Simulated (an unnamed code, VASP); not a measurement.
**Zr32O65 (start site: O_i (6-fold void)) in two plane-wave programs**

Wanted: the spread between two codes on one cell, functional and k mesh. Of the first pair: The structure shown is the start of the unnamed-code relaxation below; VASP solves that cell, so the two are compared at the walk's first step.

Program: the unnamed code. Level of theory: plane waves, with VASP 6.6.1 beside it; HSE06. Results are calculated unless marked as measured.

In doubt: the hybrid run may have settled on a false gap or state (step 2), so the values of those runs are not to be relied on.

### Step 1. The starting structure

The cell holds 97 atoms: 32 Zr and 65 O. Its edges and angles: a = 10.304 Å, b = 10.454 Å, c = 10.658 Å, α = 90.0°, β = 99.4°, γ = 90.0°. It derives from ZrO2 (ZrO2 (P2_1/c)). Nearest the centre at fractional (0.435, 0.018, 0.234): O97 at 0.69 Å, Zr9 at 1.96 Å, O37 at 2.10 Å, O66 at 2.14 Å, O65 at 2.35 Å, Zr20 at 2.51 Å, O55 at 2.56 Å, O52 at 2.66 Å. The cell carries charge −2.

### Step 2. The unnamed code: relaxation, HSE06

The unnamed code runs on its PAW soft_1 files.

The two programs are compared at the cell with which this relaxation starts, whose forces are those of its first step.

Input file input.yaml:

```yaml
crystal:
  checkpoint: "../qm2_M2.relax.run"
  host: checkpoint
total_charge: -2
basis:
  ecutwfc: 420
  xc_grid: 2
hamiltonian:
  xc: hse06
  pseudopotentials: { kind: paw, paw: { folder: soft_1 } }
kpoints:
  mp_grid: { grid: [1, 1, 1] }
magnetization:
  spin_polarized: true
  initial_magnetization: 2
  spin_locking: { lock_magnetization: hard }
scf:
  occupations: { method: fixed }
  max_iter: 100
output:
  forces: true
  charged_corrections:
    epsilon: [[5.41, 0.0, 0.17], [0.0, 5.46, 0.0], [0.17, 0.0, 5.06]]
    static_epsilon: [[24.57, 0.0, 1.56], [0.0, 22.75, 0.0], [1.56, 0.0, 17.9]]
    defect_position: [0.435361, 0.017804, 0.233789]
relax:
  f_tol: 0.03
  max_steps: 40
  escape_saddle: false
checkpoint:
  write: "../qm2_M2.hrelax.run"
  compress: false
  write_wavefunctions: true
  write_every: 100000
```

Run with:

```
> dft run input.yaml --threads 32 --pin off --max-ram 131891MiB --backend cuda --events-out ev --progress --plain --runs-dir out
```

Numbers of over 12 decimals in the logs are rounded to 6 here.

Log:

```text
crystal.checkpoint: the structure is that of <dir>, a `relax` run, at its step 13: its result, under r2scan at a charge of -2 e; 97 atoms read, 2 with a starting moment; this deck's functional is hse06; this run starts in the magnetic order that was found there; no density is read with it (checkpoint.read); crystal.structure_sha256 for this input is
exact exchange: scf.exx.singularity resolves to wigner_seitz, which cuts the screened interaction at the faces of the exchange supercell's Wigner-Seitz cell, so that each pair interacts once, at the shortest of its separations (the periodic images that this leaves out come, for a point-like exchange hole, to about 0.004 eV on a filled level). The cut falls within the interaction's reach, and what an exchange supercel
Engine: dft, aarch64-unknown-linux-gnu
Pseudopotentials: kind: paw
Pseudopotential: Zr, paw, valence charge 12, recommended cutoff 420 eV (normal), soft_1/Zr.paw
Pseudopotential: O, paw, valence charge 6, recommended cutoff 420 eV (normal), soft_1/O.paw
Functional definition: HSE06
  parameter a = 0.25
  parameter omega = 0.11/bohr
  exchange = pbe_x - a*pbe_x_sr(omega) + a*exact_x_sr(omega)
  correlation = pbe_c
davidson cushion auto → on  (no smearing: the cushion is to keep the highest requested band from converging to the state above it; pin scf.eigensolver.cushion to override)
[...]
Crystal: 97 atoms, lattice volume = 1132.759 Å³
Basis set: ecut = 420 eV, 22157 PW (Γ), exchange–correlation on 144×144×144 points (8 copies of the dense FFT grid, shifted against one another)
Bands: 486, of which v1, the nominal top of the filled ones, is band 388 counted from 1 (387 counted from 0)
Symmetry: 1 space group operations
Space group: P1 (ITA 1), of the structure as read, at distance tolerance 1.0e-4 Å
Magnetic group: BNS 1.1 (UNI 1), of the structure as read, at distance tolerance 1.0e-4 Å
k-points: 1
Non-local potential: Zr, projectors of the file, l = 0: 3, l = 1: 2, l = 2: 2, l = 3: 1
Non-local potential: O, projectors of the file, l = 0: 2, l = 1: 2, l = 2: 1
PAW form: soft (Blöchl's): semilocal exchange-correlation on the pseudo side does not see the compensation charge
PAW frozen core: Zr, regenerated for the run's functional, and the local potential with it (the file was generated under x = pbe(κ = 0.804, μ = 0.219515), c = pbe(β = 0.066725))
PAW frozen core: O, regenerated for the run's functional, and the local potential with it (the file was generated under x = pbe(κ = 0.804, μ = 0.219515), c = pbe(β = 0.066725))
PAW one-centre angular grid: Zr, 590 points (default); XC on 64 Gauss nodes
PAW one-centre angular grid: O, 110 points (default); XC on 96 Gauss nodes
Initial density: superposition of atomic densities (chi_scale 0.1, normalization cell, long waves kept (reshape's long-wave potential 0.15 eV rms))
Starting moments: Σ|m| = 2 μB on 2 of 97 sites
Initial wavefunctions: pseudopotential atomic-orbital guess
[...]
Functional: x = pbe(κ = 0.804, μ = 0.219515), c = pbe(β = 0.066725), warm-up for x = pbe(κ = 0.804, μ = 0.219515) + 0.25 (exact − pbe) at short range (hse, ω = 0.207870 Å⁻¹), c = pbe(β = 0.066725); HSE06 as pw.x's `hse` composes it (authors' and Libxc's form: `xc: wpbeh`)
iter 1 solved again at ethr=4.33e-3 eV; its pass at ethr=1.00e-1 eV (dr2=3.36e1 eV) is discarded
SCF iter   1: F=—  HF=-170909.041382 eV  |Δ(HF+E_count)|=         —  Δρ=2.83e-2 (↑2.83e-2 ↓2.78e-2)  dr2=3.40e1  dr2_m=4.63e-1  M=2.000 μB ∫|m|=2.277 μB  Hψ=5188
preconditioner: auto → none  [insulator: Δε(μ)=0.232 eV  Ē_g=11.377 eV  n_scr=316 (ndim 8)  ℏωp=25.2 eV  f_vac=0.000]
SCF iter   2: F=—  HF=-170905.544247 eV  |Δ(HF+E_count)|=    3.50e0  Δρ=1.97e-2 (↑1.76e-2 ↓1.97e-2)  dr2=1.06e1  dr2_m=3.04e-1  M=2.000 μB ∫|m|=2.157 μB  Hψ=2190
[...]
SCF iter  17: F=-170906.925113 eV  HF=-170906.925113 eV  |Δ(HF+E_count)|=   1.47e-8  Δρ=1.55e-6 (↑1.53e-6 ↓1.55e-6)  dr2=9.41e-8  dr2_m=1.36e-8  M=2.000 μB ∫|m|=2.219 μB  Hψ=2466
SCF 1 converged in 17 iterations: F = -170906.925113 eV  dr2 = 9.41e-8
[...]
hybrid outer 1: dexx = +5.413e-1 eV, tail = 6.52e-4 eV
[...]
hybrid outer 2: dexx = +1.290e-5 eV, tail = 2.47e-7 eV, Δε = 2.71e-3 eV (about 6.53e-5 eV left of the loop's levels), ΔF = 4.09e-3 eV/Å (tail 1.40e-3)
[...]
hybrid outer 1: dexx = +7.411e-1 eV, tail = 9.84e-4 eV
[...]
hybrid outer 2: dexx = +3.071e-5 eV, tail = 2.48e-6 eV, Δε = 4.17e-3 eV (about 2.31e-4 eV left of the loop's levels), ΔF = 3.24e-2 eV/Å (tail 5.20e-3)
[...]
hybrid outer 1: dexx = +1.145e-1 eV, tail = 9.16e-5 eV
[...]
hybrid outer 2: dexx = +2.871e-6 eV, tail = 7.81e-7 eV, Δε = 4.20e-4 eV (about 3.89e-5 eV left of the loop's levels), ΔF = 8.51e-3 eV/Å (tail 4.02e-3)
[...]
hybrid outer 1: dexx = +8.072e0 eV, tail = 8.74e-3 eV
[...]
hybrid outer 2: dexx = +3.938e-4 eV, tail = 2.17e-6 eV, Δε = 6.79e-3 eV (about 1.07e-4 eV left of the loop's levels), ΔF = 1.20e-1 eV/Å (tail 8.49e-3)
[...]
hybrid outer 3: dexx = +5.130e-8 eV, tail = 2.06e-7 eV, Δε = 1.57e-4 eV (about 5.27e-5 eV left of the loop's levels), ΔF = 5.05e-3 eV/Å (tail 2.55e-3)
[...]
hybrid outer 1: dexx = +6.285e-1 eV, tail = 6.43e-4 eV
[...]
hybrid outer 2: dexx = +3.011e-5 eV, tail = 1.93e-7 eV, Δε = 1.97e-3 eV (about 3.31e-5 eV left of the loop's levels), ΔF = 2.60e-2 eV/Å (tail 2.16e-3)
[...]
hybrid outer 1: dexx = +1.058e-1 eV, tail = 1.21e-4 eV
[...]
hybrid outer 2: dexx = +5.241e-6 eV, tail = 6.62e-8 eV, Δε = 1.33e-3 eV (about 3.12e-5 eV left of the loop's levels), ΔF = 1.91e-2 eV/Å (tail 1.68e-3)
[...]
hybrid outer 1: dexx = +1.399e-2 eV, tail = 1.55e-5 eV
[...]
SCF iter   3: F=-170974.894431 eV  HF=-170974.894431 eV  |Δ(HF+E_count)|=   4.20e-8  Δρ=2.45e-6 (↑2.40e-6 ↓2.45e-6)  dr2=7.76e-8  dr2_m=9.42e-9  M=2.000 μB ∫|m|=2.358 μB  Hψ=2304
SCF 16 converged in 3 iterations: F = -170974.894431 eV  dr2 = 7.76e-8
[...]
hybrid outer 2: dexx = +6.353e-7 eV, tail = 1.84e-7 eV, Δε = 3.62e-4 eV (about 4.04e-5 eV left of the loop's levels), ΔF = 6.16e-3 eV/Å (tail 1.53e-3)
the filled states extend beyond the cell (their overlap across the Brillouin zone is 0.031, against 0 in a metal and nearly 1 for localised states). With one k-point a hybrid's gap, moments and forces can then be wrong. Use a denser k-mesh, or a larger cell for a defect
[...]
relax step   7: F+E_penalty+E_count = -170974.89443106 eV  Δ(F+E_penalty+E_count) = -6.717e-4 eV  max|allowed force component| = 2.212e-2 eV/Å  Δτ_max = 0.0034 Å  (9 SCF iters, accepted)
hybrid SCF converged: 2 outer / 9 inner (+0 warm-up), last move |dexx| = 6.35e-7 eV, tail = 1.84e-7 eV
Magnetization: 2.0000 μB (389.0000 up, 387.0000 down)
Absolute magnetization: 2.3734 μB (∫|ρ↑−ρ↓|, with the PAW one-centre terms)
Spin contamination: 0.0130 ħ² per cell (⟨S²⟩ above its minimum at these occupations)
Per-site moments (μB) at R_I (Å): [(0.013353, 0.845662), (0.000943982, 0.848630), (0.00850591, 0.848299), (0.00123221, 0.851649), (-0.00194986, 0.848299), (-0.000329147, 0.848764), (0.00140123, 0.887483), (0.00157755, 0.888543), (0.0060183, 0.
Free energy (F): -170974.894431 eV
Frozen-core exchange: fock
Harris-Foulkes:  -170974.894431 eV  (|F-HF|=3.42e-8)
Internal energy: -170974.894431 eV  (E = F + TS)
E sigma→0 (E₀):  -170974.894431 eV
Fermi energy:    13.684283 (↑ 14.395940, ↓ 9.626779) eV
--- Per-component energies (eV) ---
  E_band       = -4437.133082
  E_kinetic    = 21239.039498
  E_local      = -39841.255014  (includes V_loc(G=0)·N_el)
  E_nonlocal   = 5588.649097
  E_hartree    = 13906.308299
  E_xc         = -7778.475105
  E_vxc        = -9474.906288  (∫ρ·V_xc dr)
  E_exx        = -2290.610111  (= α·E_x^exact, valence–valence)
  E_paw        = -105097.351838  (= ΣΔE_a)
  E_vpaw       = -5180.106178  (= ΣTr[D̂ρ^β])
  E_aug_tail   = 0.049206  (compensation charges beyond the density's cutoff)
  E_ewald      = -56686.904275
  E_core_change = -14.344188  (= ΣΔE_core)
  E_smearing   = -0.000000  (= −TS)
  E_closure    = 0.000001  (closes the sum)
  E_deformation_potential = -40.435071  (in the stress; not in F)
  Σ components = -170974.894431   (vs F -170974.894431, Δ=2.91e-11)
--- Forces (eV/Å), atoms counted from 1 ---
  atom   1  Zr    -0.00318871     0.00389759     0.00084716
  atom   2  Zr     0.00367249     0.00517718    -0.00395808
  atom   3  Zr    -0.00466714     0.00097121     0.00940657
  atom   4  Zr    -0.00503904    -0.01036329    -0.00464901
  atom   5  O     -0.00008580     0.00134230     0.00112195
  atom   6  O      0.00153973     0.00087413     0.00264828
  [... 91 more lines of this table ...]
  max |Σ_I F_I| component: 5.76e-4 eV/Å
--- Charged-cell corrections in eV (Makov–Payne, q = -2.000 e, ε = [[24.570, 0.000, 1.560], [0.000, 22.750, 0.000], [1.560, 0.000, 17.900]]) ---
  F (periodic)     = -170974.894431  (uncorrected; the corrections below are reported, never added to it)
  E_corr1          = +0.361692  (monopole, q²α_M/2ε̄L, of the cell on which ε is isotropic)
  F Makov-Payne    = -170974.532739  (F + E_corr1; no measured alignment; for a localised charge, not one spread in a band: unchecked)
  no potential alignment in this run, which stands beside a crystal: run the host's input off dft write-host-input, and read the two finished runs by dft place-levels (neither reads a slab, a wire or a sheet, whose cell leaves a vacuum)
--- Band table (eV) ---
  k-point 0 ↑: bands = ["-41.0488", "-40.9655", "-40.9444", "-40.9373", "-40.9308", "-40.9281", "-40.9169", "-40.9112", "-40.9082", "-40.8968", "-40.8919", "-40.8868", "-40.8841", "-40.8795", "-40.877
  k-point 0 ↓: bands = ["-41.0524", "-40.9587", "-40.9333", "-40.9299", "-40.9228", "-40.9194", "-40.9049", "-40.8985", "-40.8933", "-40.8918", "-40.8809", "-40.8769", "-40.8712", "-40.8691", "-40.860
  guard bands above this table: 45 of the run's 486 bands. The solve was not asked for them (output.publish_guard_bands: true or output.eigenvalues: true publishes all)
--- Relaxed structure (7 steps of the walk, 6 accepted, 0 SCFs on fresh bases) ---
  F+E_penalty+E_count = -170974.89443106 eV   max|allowed force component| = 2.212e-2 eV/Å
  atoms:
    - { symbol: Zr, position: [0.361874, 0.479829, 0.394642], spin: 0.0 }
    - { symbol: Zr, position: [0.361628, 0.273991, 0.144268], spin: 0.0 }
    - { symbol: Zr, position: [0.137111, 0.230204, 0.354744], spin: 0.0 }
    - { symbol: Zr, position: [0.138660, 0.023351, 0.105083], spin: 0.0 }
    - { symbol: O, position: [0.033595, 0.085286, 0.423700], spin: 0.0 }
    - { symbol: O, position: [0.030487, 0.165469, 0.174301], spin: 0.0 }
  [... 91 more lines of this table ...]
```

Wall time 40 s (1 × NVIDIA GB200 with 32 threads of Arm Neoverse V2, shared host); peak memory 2.4 GiB.

### Step 3. VASP: single point, HSE06, start cell, pair 1

The same cell, functional and mesh now go to VASP, with its own data sets.

Lines of VASP's logs that name or quote its potential files are left out.

The run reads the wave functions of an earlier VASP run, which isn't shown here.

Input file INCAR:

```
SYSTEM = Zr32O65
PREC = Accurate
ENCUT = 520
EDIFF = 1E-06
NELM = 100
ISMEAR = 0
SIGMA = 0.01
LREAL = Auto
ALGO = Normal
LHFCALC = .TRUE.
AEXX = 0.25
GGA = PE
HFSCREEN = 0.208
LASPH = .TRUE.
NELECT = 776
NBANDS = 455
ISPIN = 2
MAGMOM = 0.01 0 0.01 0 0.01 0.02 0.01 0.03 -0 -0 0.01 0 0.01 0.02 0.01 0.03 0.01 0 0.01 -0 0.01 0.03 0.01 0.02 0.01 0 0.01 0 0.01 0.02 0.01 0.03 -0 -0 0 0 0.01 0 -0 0 -0 -0 0 0 0 0 -0 -0 -0 -0 0 -0 0 0 0.36 0.01 -0 -0 0 0 0 0 -0 -0 -0 0.03 0 0 0 0 -0 -0 -0 -0 0 0 0 0 -0 -0.01 0.01 -0 0 0 0 0 -0 -0 -0 -0 0 0 0 0 -0 -0 0.55
LMAXMIX = 4
PRECFOCK = Fast
LORBIT = 11
LWAVE = .FALSE.
LCHARG = .FALSE.
ISIF = 2
NUPDOWN = 2
```

Input file POSCAR:

```
Zr32O65
1.0
   10.3044869485      0.0000000000      0.0035282020
    0.0000000000     10.4540370656      0.0000000000
   -1.7435413857      0.0000000000     10.5148353325
Zr O
32 65
Direct
    0.3615350055      0.4798146370      0.3942738331
    0.3613151854      0.2735785211      0.1440560084
    0.1373915765      0.2305329496      0.3548809978
    0.1391442354      0.0232446086      0.1054233410
[... 4 atom lines left out ...]
    0.3667776163      0.9844043919      0.3914189623
    0.3695746963      0.7801770693      0.1498545641
    0.1403364296      0.7310094609      0.3533583501
[... 1 atom line left out ...]
    0.3602343620      0.9739777979      0.8872919761
[... 5 atom lines left out ...]
    0.6393276393      0.2318721452      0.3561391315
    0.6210564766      0.0118614464      0.1082098532
[... 3 atom lines left out ...]
    0.6387052956      0.0256360293      0.6076886909
    0.8610284930      0.9795258938      0.3960083050
[... 1 atom line left out ...]
    0.6433993459      0.7246961105      0.3607027440
[... 5 atom lines left out ...]
    0.0342128081      0.0836997224      0.4218686408
    0.0314855549      0.1674951016      0.1723173835
    0.2775560237      0.1295193418      0.0109388994
    0.2230652947      0.3806185089      0.2383501882
    0.2711464533      0.1271279212      0.2592568742
[... 1 atom line left out ...]
    0.4642456558      0.3344162622      0.3262402062
    0.4631017342      0.4226118553      0.0785904921
    0.0342306245      0.0862824567      0.9238260914
[... 1 atom line left out ...]
    0.2759598105      0.1312411647      0.5090927427
[... 2 atom lines left out ...]
    0.2236277152      0.3730616197      0.9890036950
[... 4 atom lines left out ...]
    0.2744185750      0.6341090966      0.0107497447
    0.2197825339      0.8786079428      0.2378757711
    0.2753357413      0.6204301706      0.2587799498
    0.2244676589      0.8732511606      0.4863802305
    0.4544048278      0.8040912757      0.3535382772
    0.4804943052      0.8766948063      0.0339810095
[... 5 atom lines left out ...]
    0.2258596259      0.8773644041      0.9890029461
    0.4680999799      0.8419713786      0.8055616832
    0.4656646054      0.9231840235      0.5737947244
    0.5348306764      0.0972829916      0.4325424855
    0.5374217719      0.1761042159      0.1673924329
    0.7696554440      0.1265539802      0.0160044827
    0.7241762736      0.3812881067      0.2398939099
    0.7728357135      0.1204319434      0.2653653806
[... 3 atom lines left out ...]
    0.5288389616      0.0847519474      0.9265132397
    0.5337436765      0.1672081311      0.6790517035
    0.7784741545      0.1289454009      0.5149156610
[... 6 atom lines left out ...]
    0.5368452397      0.6667280742      0.1794707993
[... 1 atom line left out ...]
    0.7251627604      0.8754512675      0.2399886826
[... 1 atom line left out ...]
    0.7232969710      0.8721989355      0.4893512737
[... 1 atom line left out ...]
    0.9669142255      0.9182098686      0.0794675813
[... 5 atom lines left out ...]
    0.7283950062      0.8715293377      0.9892147377
[... 2 atom lines left out ...]
    0.4634529104      0.9583892809      0.2332290299
```

Input file KPOINTS:

```
Automatic mesh
0
Gamma
1 1 1
0 0 0
```

PAW data sets: Zr_sv and O (PBE family, release 64).

Run with:

```
> export OMP_NUM_THREADS=3
> mpirun -np 1 vasp_gam
```

Log:

```text
[banner, memory and clock lines left out]
running    1 mpi-ranks, on    1 nodes
[...]
Offloading initialized ...    1 GPUs detected
[...]
LDA part: xc-table for (Slater+PW92), standard interpolation
 found WAVECAR, reading the header
 POSCAR, INCAR and KPOINTS ok, starting setup
[...]
reading WAVECAR
 the WAVECAR file was read successfully
 initial charge from wavefunction
 entering main loop
       N       E                     dE             d eps       ncg     rms          rms(c)
DAV:   1    -0.109929950119E+04   -0.10993E+04   -0.31135E+01  1944   0.103E+01    0.164E+01
DAV:   2    -0.109990199989E+04   -0.60250E+00   -0.57748E+00  2016   0.456E+00    0.106E+01
DAV:   3    -0.109974238567E+04    0.15961E+00   -0.15720E+00  2136   0.252E+00    0.565E+00
DAV:   4    -0.109969564303E+04    0.46743E-01   -0.30218E-01  2168   0.108E+00    0.292E+00
[...]
DAV:  14    -0.109967012428E+04   -0.16925E-05   -0.29954E-06  1457   0.404E-03    0.146E-02
DAV:  15    -0.109967012540E+04   -0.11179E-05   -0.13317E-06  1234   0.245E-03    0.914E-03
DAV:  16    -0.109967012608E+04   -0.68320E-06   -0.58100E-07  1177   0.160E-03
   1 F= -.10996701E+04 E0= -.10996701E+04  d E =-.842477E-17  mag=     1.9994
```

OUTCAR, selected parts (step 3):

```text
  FREE ENERGIE OF THE ION-ELECTRON SYSTEM (eV)
  ---------------------------------------------------
  free  energy   TOTEN  =     -1099.6701260849 eV

  energy  without entropy=    -1099.6701260849  energy(sigma->0) =    -1099.67012608

 magnetization (x)
# of ion       s       p       d       tot
------------------------------------------
    1        0.001   0.000   0.025   0.026
    2        0.000   0.000   0.003   0.003
    3        0.000   0.000   0.018   0.018
    4        0.000   0.000   0.004   0.004
    5        0.000   0.000   0.020   0.021
    6        0.001   0.000   0.041   0.042
    7        0.001   0.000   0.027   0.028
    8        0.001   0.000   0.047   0.048
    9       -0.001  -0.001  -0.004  -0.006
   10       -0.001  -0.001  -0.009  -0.010
   11        0.000   0.000   0.019   0.019
   12        0.000   0.000   0.008   0.009
   13        0.000   0.000   0.016   0.017
[...]
--------------------------------------------------
tot          0.030   0.867   0.687   1.584
```

The run ends at a pressure of 1.84 GPa, with forces up to 0.29 eV/Å.

### Step 4. Comparison

Known differences besides the potentials themselves: exact exchange at q = 0 is treated differently, which shows on coarse meshes; VASP keeps PBE cores, the unnamed code makes them for the functional; fixed occupations in the unnamed code, narrow Gaussian smearing in VASP; the cutoff is 420 eV in the unnamed code and 520 eV in VASP (PREC = Accurate, projectors in real space); VASP takes a coarser grid for exact exchange (PRECFOCK = Fast). Total energies have different zeros and are not compared.

Forces on 10 of the 97 atoms, those with the largest forces and the largest differences (eV/Å; atoms numbered as in POSCAR):

| atom | unnamed code x, y, z | VASP x, y, z |
| --- | --- | --- |
| Zr1 | 0.138, -0.020, 0.125 | 0.107, 0.002, 0.111 |
| Zr10 | 0.113, -0.003, 0.027 | 0.088, -0.042, 0.017 |
| Zr14 | 0.145, 0.041, 0.103 | 0.109, 0.014, 0.089 |
| Zr15 | -0.134, -0.033, -0.137 | -0.108, -0.015, -0.127 |
| Zr20 | -0.076, 0.050, -0.136 | -0.036, 0.036, -0.124 |
| Zr23 | -0.127, -0.018, -0.134 | -0.117, -0.003, -0.124 |
| Zr31 | -0.099, -0.018, -0.154 | -0.075, 0.015, -0.148 |
| O55 | 0.056, 0.203, -0.247 | 0.043, 0.183, -0.226 |
| O56 | -0.118, 0.131, 0.063 | -0.117, 0.105, 0.049 |
| O97 | -0.115, -0.184, 0.163 | -0.093, -0.167, 0.144 |

The forces differ by 14 meV/Å r.m.s., which is 21.8 % of the r.m.s. force of 0.063 eV/Å (both taken over all components). Moments aren't recorded for both runs of this pair, so they may hold unlike magnetic states. The cell carries a charge of -2 e against a uniform background, so its pressure also hangs on how the neutralising background is counted, and in a defect's cell a gap may be the spacing between its levels.

### Step 5. The unnamed code: relaxation, HSE06

This run makes the geometry at which the two programs are then compared.

The structure compared here is the end of the unnamed-code relaxation.

This is the run of step 2 again, met here at its other cell.

(Part 1 of 2 ends here.)

[Lines on the potential files, build, host, timing and source positions are cut from VASP's logs without a mark.]

[Logs are printed without paths, hosts, clocks, repeated set-up lines and the standing remarks that a program may print on its own settings, such as how far it seeks lower states.]

[Hosts, paths, dates, database ids (printed as entryN), source tags and the programs' standing remarks are cut or masked in the printed files.]

[VASP runs that did not converge can be left out without a line of their own.]
